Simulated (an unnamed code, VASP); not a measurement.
# Cross-check of B16O23 (V_O1) between VASP and the unnamed code, part 2 of 2

Wanted: the spread between two codes on one cell, functional and k mesh. The cell is taken from a series of runs on this material, whose earlier steps may have relaxed, scaled, displaced or heated it; both programs get it as it stands.

VASP 6.6.1 and the unnamed code.

So far. Step 2 (VASP: single point, PBE0 form with 32.9 % exact …): The run ends at a pressure of -12.73 GPa, with forces up to 0.28 eV/Å.

## Step 3: unnamed code: single point, PBE0 form with 32.9 % exact exchange

Level of this step: the unnamed code beside VASP: Kohn-Sham DFT, plane waves, PBE0 form with 32.9 % exact exchange (unnamed code).

The unnamed code runs on its default PAW (the set named soft_2) files.

The same cell, functional and mesh now go to the unnamed code.

Input file input.yaml:

```yaml
crystal:
  checkpoint: "../qp2.relax.run"
  host: checkpoint
total_charge: 2
basis:
  ecutwfc: 420
  xc_grid: 2
hamiltonian:
  xc: { preset: pbe0, exx: 0.329 }
kpoints:
  mp_grid: { grid: [1, 1, 1] }
scf:
  occupations: { method: fixed }
  max_iter: 100
output:
  forces: true
  charged_corrections:
    epsilon: [3.12, 2.97, 3.02]
    static_epsilon: [6.32, 6.24, 6.26]
    defect_position: [0.622402, 0.377588, 0.622412]
  eigenvalues: true
  eigenstates: { localisation: true }
  populations: true
checkpoint:
  read: "../qp2.relax.run"
  write: "../qp2.hyb.run"
  compress: false
  write_wavefunctions: false
  write_every: 100000
```

Command:

```console
dft run input.yaml --threads 4 --pin off --max-ram 9420MiB --backend cpu --events-out ev --progress --plain --runs-dir out
```

Numbers of over 12 decimals in the logs are rounded to 6 here.

What it wrote:

```text
Warning: checkpoint.read: hamiltonian.xc differs: saved pbesol, current {"exchange":"pbe","correlation":"pbe","exx":{"coeff":0.329,"omega":null}}; the SCF iterates under this deck's functional from the saved state
crystal.checkpoint: the structure is that of <dir>, a `relax` run, at its step 8: its result, under pbesol at a charge of 2 e; 39 atoms read, 0 with a starting moment; this deck's functional is {"exchange":"pbe","correlation":"pbe","exx":{"coeff":0.329,"omega":null}}; crystal.structure_sha256 for this input is
Engine: dft, aarch64-unknown-linux-gnu
Pseudopotentials: kind: paw
Pseudopotential: B, paw, valence charge 3, recommended cutoff 420 eV (normal), B.paw
Pseudopotential: O, paw, valence charge 6, recommended cutoff 420 eV (normal), O.paw
Functional definition: unnamed
  parameter a_1 = 0.329
  exchange = (1 - a_1)*pbe_x + a_1*exact_x
  correlation = pbe_c
davidson cushion auto → on  (no smearing: the cushion is to keep the highest requested band from converging to the state above it; pin scf.eigensolver.cushion to override)
Crystal: 39 atoms, lattice volume = 299.248 Å³
Basis set: ecut = 420 eV, 5865 PW (Γ), exchange–correlation on 90×120×128 points (8 copies of the dense FFT grid, shifted against one another)
Bands: 131, of which v1, the nominal top of the filled ones, is band 92 counted from 1 (91 counted from 0)
Symmetry: 1 space group operations
Space group: P1 (ITA 1), of the structure as read, at distance tolerance 6.7e-5 Å
k-points: 1
Non-local potential: B, projectors of the file, l = 0: 2, l = 1: 2, l = 2: 1
Non-local potential: O, projectors of the file, l = 0: 2, l = 1: 2, l = 2: 1
PAW form: soft (Blöchl's): semilocal exchange-correlation on the pseudo side does not see the compensation charge
PAW frozen core: B, regenerated for the run's functional, and the local potential with it (the file was generated under x = pbe(κ = 0.804, μ = 0.219515), c = pbe(β = 0.066725))
PAW frozen core: O, regenerated for the run's functional, and the local potential with it (the file was generated under x = pbe(κ = 0.804, μ = 0.219515), c = pbe(β = 0.066725))
PAW one-centre angular grid: B, 110 points (default); XC on 64 Gauss nodes
PAW one-centre angular grid: O, 110 points (default); XC on 64 Gauss nodes
Initial density: read from a saved state, or passed on in memory by an earlier SCF of this step, an earlier step, the calling program or the single point that the run made first
Initial wavefunctions: pseudopotential atomic-orbital guess
Functional: x = pbe(κ = 0.804, μ = 0.219515), c = pbe(β = 0.066725), warm-up for x = 0.671 pbe(κ = 0.804, μ = 0.219515) + 0.329 exact, c = pbe(β = 0.066725)
iter 1 solved again at ethr=1.69e-4 eV; its pass at ethr=1.00e-1 eV (dr2=3.10e-1 eV) is discarded
SCF iter   1: F=—  HF=-15593.614404 eV  |F-HF|=—  |Δ(HF+E_count)|=         —  Δρ=1.26e-2  dr2=3.21e-1  ethr=1.69e-4  ⟨swp⟩=5.0  Hψ=929  notcnv=0
preconditioner: auto → none  [insulator: Δε(μ)=6.145 eV  Ē_g=19.340 eV  n_scr=86 (ndim 8)  ℏωp=29.1 eV  f_vac=0.076]
iter 2 solved again at ethr=1.43e-5 eV; its pass at ethr=1.69e-4 eV (dr2=2.63e-2 eV) is discarded
SCF iter   2: F=—  HF=-15593.522975 eV  |F-HF|=—  |Δ(HF+E_count)|=   9.14e-2  Δρ=3.84e-3  dr2=2.67e-2  ethr=1.43e-5  ⟨swp⟩=2.0  Hψ=659  notcnv=0
SCF iter   3: F=-15593.513640 eV  HF=-15593.513910 eV  |F-HF|=2.70e-4  |Δ(HF+E_count)|=   9.06e-3  Δρ=7.48e-4  dr2=1.18e-3  ethr=1.43e-5  ⟨swp⟩=3.0  Hψ=313  notcnv=0
SCF 1 stopped early in 3 iterations: F = -15593.513640 eV  dr2 = 1.18e-3
  greatest PAW one-centre occupation: 0.862 electrons in one spin orbital (limit 2), on the O atom at site 20 (counted from 0), in its partial waves of l = 0
Initial density: handed on by an earlier stage of this run
Initial wavefunctions: those handed on with the density
Functional: x = 0.671 pbe(κ = 0.804, μ = 0.219515) + 0.329 exact, c = pbe(β = 0.066725)
Exchange kernel: α = 0.3290, full range, Wigner–Seitz truncation, v(0) = 1529.9089 eV·Å³, q-mesh 1×1×1, nearest image of the exchange supercell L = 6.20 Å, pair-density grid 30×40×45, without the augmentation charges, whose exchange is taken in its separable form (sized by the pseudopotential files, 40×40×60 at the most)
Frozen-core exchange: fock
SCF iter   1: F=—  HF=-15597.344338 eV  |F-HF|=—  |Δ(HF+E_count)|=         —  Δρ=1.16e-2  dr2=2.68e-1  ethr=6.42e-6  ⟨swp⟩=8.0  Hψ=712  notcnv=0
preconditioner: auto → none  [insulator: Δε(μ)=9.773 eV  Ē_g=23.989 eV  n_scr=86 (ndim 8)  ℏωp=29.1 eV  f_vac=0.079]
SCF iter   2: F=—  HF=-15597.241846 eV  |F-HF|=—  |Δ(HF+E_count)|=   1.02e-1  Δρ=5.18e-3  dr2=5.27e-2  ethr=6.42e-6  ⟨swp⟩=4.0  Hψ=469  notcnv=0
SCF iter   3: F=—  HF=-15597.393057 eV  |F-HF|=—  |Δ(HF+E_count)|=   1.51e-1  Δρ=2.14e-3  dr2=1.20e-2  ethr=6.42e-6  ⟨swp⟩=4.0  Hψ=445  notcnv=0
SCF iter   4: F=—  HF=-15597.389062 eV  |F-HF|=—  |Δ(HF+E_count)|=   4.00e-3  Δρ=4.02e-4  dr2=7.84e-4  ethr=5.85e-6  ⟨swp⟩=3.0  Hψ=358  notcnv=0
SCF iter   5: F=—  HF=-15597.391722 eV  |F-HF|=—  |Δ(HF+E_count)|=   2.66e-3  Δρ=3.12e-4  dr2=2.19e-4  ethr=1.91e-7  ⟨swp⟩=5.0  Hψ=458  notcnv=0
SCF iter   6: F=-15597.391665 eV  HF=-15597.391669 eV  |F-HF|=3.45e-6  |Δ(HF+E_count)|=   5.32e-5  Δρ=8.65e-5  dr2=3.86e-5  ethr=1.04e-7  ⟨swp⟩=2.0  Hψ=289  notcnv=0
SCF 2 stopped early in 6 iterations: F = -15597.391665 eV  dr2 = 3.86e-5
[...]
SCF iter   2: F=—  HF=-15597.390386 eV  |F-HF|=—  |Δ(HF+E_count)|=   8.88e-6  Δρ=2.69e-5  dr2=1.25e-6  ethr=1.46e-8  ⟨swp⟩=3.0  Hψ=370  notcnv=0
SCF iter   3: F=—  HF=-15597.390390 eV  |F-HF|=—  |Δ(HF+E_count)|=   4.22e-6  Δρ=1.76e-5  dr2=4.30e-7  ethr=2.82e-10  ⟨swp⟩=7.0  Hψ=499  notcnv=0
SCF iter   4: F=—  HF=-15597.390390 eV  |F-HF|=—  |Δ(HF+E_count)|=   1.01e-7  Δρ=3.03e-6  dr2=3.41e-8  ethr=2.02e-10  ⟨swp⟩=3.0  Hψ=357  notcnv=0
SCF iter   5: F=-15597.390390 eV  HF=-15597.390390 eV  |F-HF|=7.80e-9  |Δ(HF+E_count)|=   1.33e-7  Δρ=2.73e-6  dr2=1.13e-8  ethr=8.16e-12  ⟨swp⟩=8.0  Hψ=515  notcnv=0
SCF 3 converged in 5 iterations: F = -15597.390390 eV  dr2 = 1.13e-8
  Residual-converged pass: ⟨swp⟩=2.0  Hψ=237  notcnv=0  max |occ|·‖R‖ = 1.6e-6 eV (tolerance 2.0e-6 eV)  dr2=1.13e-8  dr2_onsite=8.67e-10  max |Δocc| = 0.0e0
hybrid outer 2: dexx = +5.531e-6 eV, tail = 8.68e-8 eV, Δε = 2.61e-3 eV (about 5.55e-5 eV left of the loop's levels), ΔF = 9.55e-3 eV/Å (tail 8.55e-4)
the search or the solves at the SCF's close seem to have found levels that the self-consistency loop had missed (the run counts 1). By its estimate they hold under 1e-12 electrons; where the run keeps them, the occupations were computed again with them
hybrid SCF converged: 2 outer / 11 inner (+3 warm-up), last move |dexx| = 5.53e-6 eV, tail = 8.68e-8 eV
Stability not checked: this state was not tested for a lower state beside it, because the functional holds exact exchange (a hybrid, or Hartree-Fock), whose exchange loop this test does not read (fock_operator; see scf.lower_state_search)
Free energy (F): -15597.390391 eV
Frozen-core exchange: fock
Harris-Foulkes:  -15597.390391 eV  (|F-HF|=7.80e-9)
Internal energy: -15597.390391 eV  (E = F + TS)
E sigma→0 (E₀):  -15597.390391 eV
Fermi energy:    3.061712 eV
--- Per-component energies (eV) ---
  E_band       = -1064.852484
  E_kinetic    = 4873.336478
  E_local      = -10052.404607  (includes V_loc(G=0)·N_el)
  E_nonlocal   = 1252.628678
  E_hartree    = 3537.082224
  E_xc         = -1535.872533
  E_vxc        = -1927.099490  (∫ρ·V_xc dr)
  E_exx        = -812.655529  (= α·E_x^exact, valence–valence)
  E_paw        = -4763.418256  (= ΣΔE_a)
  E_vpaw       = -660.229473  (= ΣTr[D̂ρ^β])
  E_aug_tail   = 0.058678  (compensation charges beyond the density's cutoff)
  E_ewald      = -8095.111782
  E_core_change = -1.033742  (= ΣΔE_core)
  E_smearing   = -0.000000  (= −TS)
  E_closure    = -0.000001  (closes the sum)
  E_deformation_potential = 29.753077  (in the stress; not in F)
  Σ components = -15597.390391   (vs F -15597.390391, Δ=0.00e0)
--- Forces (eV/Å), atoms counted from 1 ---
  atom   1  B     -0.03551778    -0.02044240     0.00716480
  atom   2  B     -0.06609096     0.00602140     0.01038245
  atom   3  B     -0.07123239     0.01498606    -0.02636315
  atom   4  B     -0.03239137     0.01839079     0.01365925
  atom   5  B      0.06710311     0.00612917    -0.01247110
  atom   6  B      0.06523437     0.03399472    -0.00944135
  atom   7  B      0.04650703    -0.01491456     0.00656093
  atom   8  B     -0.02884506    -0.00362508     0.01683038
  atom   9  B     -0.06341335     0.03098075    -0.01069303
  atom  10  B      0.02647269    -0.00239285     0.01843967
  atom  11  B     -0.06561541     0.00555877    -0.01316885
  atom  12  B     -0.04650580    -0.01709889     0.00985618
  atom  13  B      0.03208106     0.01881323     0.01398916
  atom  14  B      0.06425488     0.00454875     0.01120539
  atom  15  B      0.07273930     0.01377835    -0.02673629
  atom  16  B      0.03617578    -0.01866178     0.00548013
  atom  17  O      0.03397357    -0.25218905     0.12361599
  atom  18  O      0.00024211    -0.17576667     0.17881657
  atom  19  O      0.00066908    -0.26693918     0.09515593
  atom  20  O     -0.03251112    -0.25263656     0.12510308
  atom  21  O      0.00072320     0.24429026     0.18583891
  atom  22  O      0.01468523     0.22245667     0.17645116
  atom  23  O     -0.01719042     0.22156681     0.18018861
  atom  24  O     -0.07928275     0.04226708    -0.09357309
[...]
atom  32  O     -0.03643879    -0.10359409    -0.07648545
  atom  33  O     -0.06348831    -0.06379830    -0.06143526
  atom  34  O     -0.21294967    -0.21497269     0.06470582
  atom  35  O     -0.00119943     0.23434813     0.06324375
  atom  36  O      0.04829907     0.08654934    -0.10063977
  atom  37  O      0.17592612     0.04045301    -0.26886078
  atom  38  O      0.09216822     0.06810216    -0.06806988
  atom  39  O      0.07704261     0.04337766    -0.09476407
  max |Σ_I F_I| component: 2.55e-4 eV/Å
--- Charged-cell corrections in eV (Makov–Payne, q = +2.000 e, ε = [3.120, 2.970, 3.020] of the electrons, [6.320, 6.240, 6.260] with the ions) ---
  F (periodic)     = -15597.390391  (uncorrected; the corrections below are reported, never added to it)
  E_corr1          = +3.971866  (monopole, q²α_M/2ε̄L, of the cell on which ε is isotropic)
  F Makov-Payne    = n/a  (the rows are of the electrons' constant alone; dft place-levels tells what screens the charge)
  no potential alignment in this run, which stands beside a crystal: run the host's input off dft write-host-input, and read the two finished runs by dft place-levels (neither reads a slab, a wire or a sheet, whose cell leaves a vacuum)
--- Band table (eV) ---
  k-point 0: bands = [... 88 lower, 2.8805, 2.9072, 3.0132, 3.0617, 12.6860, 13.4836, 14.4771, 16.2480, ... 35 higher]
--- Löwdin populations: 39 sites ---
  site symbol       q [e]
     0      B      2.2916
     1      B      2.2803
     2      B      2.2861
     3      B      2.2867
     4      B      2.2897
     5      B      2.2923
     6      B      2.2763
     7      B      2.2014
     8      B      2.2923
     9      B      2.2014
    10      B      2.2897
    11      B      2.2764
    12      B      2.2867
    13      B      2.2802
    14      B      2.2861
    15      B      2.2917
    16      O      6.4357
    17      O      6.4220
    18      O      6.4267
    19      O      6.4357
    20      O      6.4268
    21      O      6.4303
    22      O      6.4303
    23      O      6.3369
[...]
31      O      6.3262
    32      O      6.3352
    33      O      6.3115
    34      O      6.3012
    35      O      6.3301
    36      O      6.3053
    37      O      6.3401
    38      O      6.3369
  spilling = 0.007668 (of n_electrons = 184.000000)
```

The job ended after 14 s (4 threads of Arm Neoverse V1, shared host; peak memory 0.7 GiB).

## Step 4: Comparison

Known differences besides the potentials themselves: exact exchange at q = 0 is treated differently, which shows on coarse meshes; VASP keeps PBE cores, the unnamed code makes them for the functional; fixed occupations in the unnamed code, narrow Gaussian smearing in VASP; the cutoff is 420 eV in the unnamed code and 520 eV in VASP (PREC = Accurate, projectors in real space); VASP takes a coarser grid for exact exchange (PRECFOCK = Fast). Total energies have different zeros and are not compared.

The two programs side by side:

```csv
quantity,unnamed code,VASP,difference
gap on the k mesh (eV),9.624,9.700,-0.076
```

Forces on 8 of the 39 atoms, those with the largest forces and the largest differences (eV/Å; atoms numbered as in POSCAR):

```csv
atom,"unnamed code x, y, z","VASP x, y, z"
O21,"0.001, 0.244, 0.186","0.001, 0.226, 0.166"
O22,"0.015, 0.222, 0.176","0.008, 0.200, 0.160"
O23,"-0.017, 0.222, 0.180","-0.009, 0.199, 0.163"
O25,"-0.173, 0.040, -0.269","-0.167, 0.054, -0.202"
O28,"0.211, -0.214, 0.064","0.200, -0.178, 0.021"
O30,"0.003, 0.235, 0.062","-0.019, 0.174, 0.053"
O34,"-0.213, -0.215, 0.065","-0.205, -0.177, 0.025"
O37,"0.176, 0.040, -0.269","0.172, 0.054, -0.202"
```

The forces differ by 23 meV/Å r.m.s., which is 24.7 % of the r.m.s. force of 0.092 eV/Å (both taken over all components). A gap on the mesh is an upper bound, since the band edges may lie between its points. The cell carries a charge of +2 e against a uniform background, so its pressure also hangs on how the neutralising background is counted, and in a defect's cell a gap may be the spacing between its levels.

## Step 5: Outcome

| Item | Value |
| --- | --- |
| r.m.s. force difference (single point, PBE0 form with 32.9 % exact exchange) | 23 meV/Å |
| difference in gap on the k mesh (single point, PBE0 form with 32.9 % exact exchange) | -0.076 eV |

In words: The r.m.s. force difference is 23 meV/Å (single point, PBE0 form with 32.9 % exact exchange), beyond the 12 meV/Å picked in this series as the mark of a large difference. What causes the difference of the single point, PBE0 form with 32.9 % exact exchange pair stays open here. Such differences can come from data sets, numerical settings and the points named under the comparisons, not from the functional's error against experiment.

[Lines on the potential files, build, host, timing and source positions are cut from VASP's logs without a mark.]

[Logs are printed without paths, hosts, clocks, repeated set-up lines and the standing remarks that a program may print on its own settings, such as how far it seeks lower states.]

[Hosts, paths, dates, database ids (printed as entryN), source tags and the programs' standing remarks are cut or masked in the printed files.]

[VASP runs that did not converge can be left out without a line of their own.]
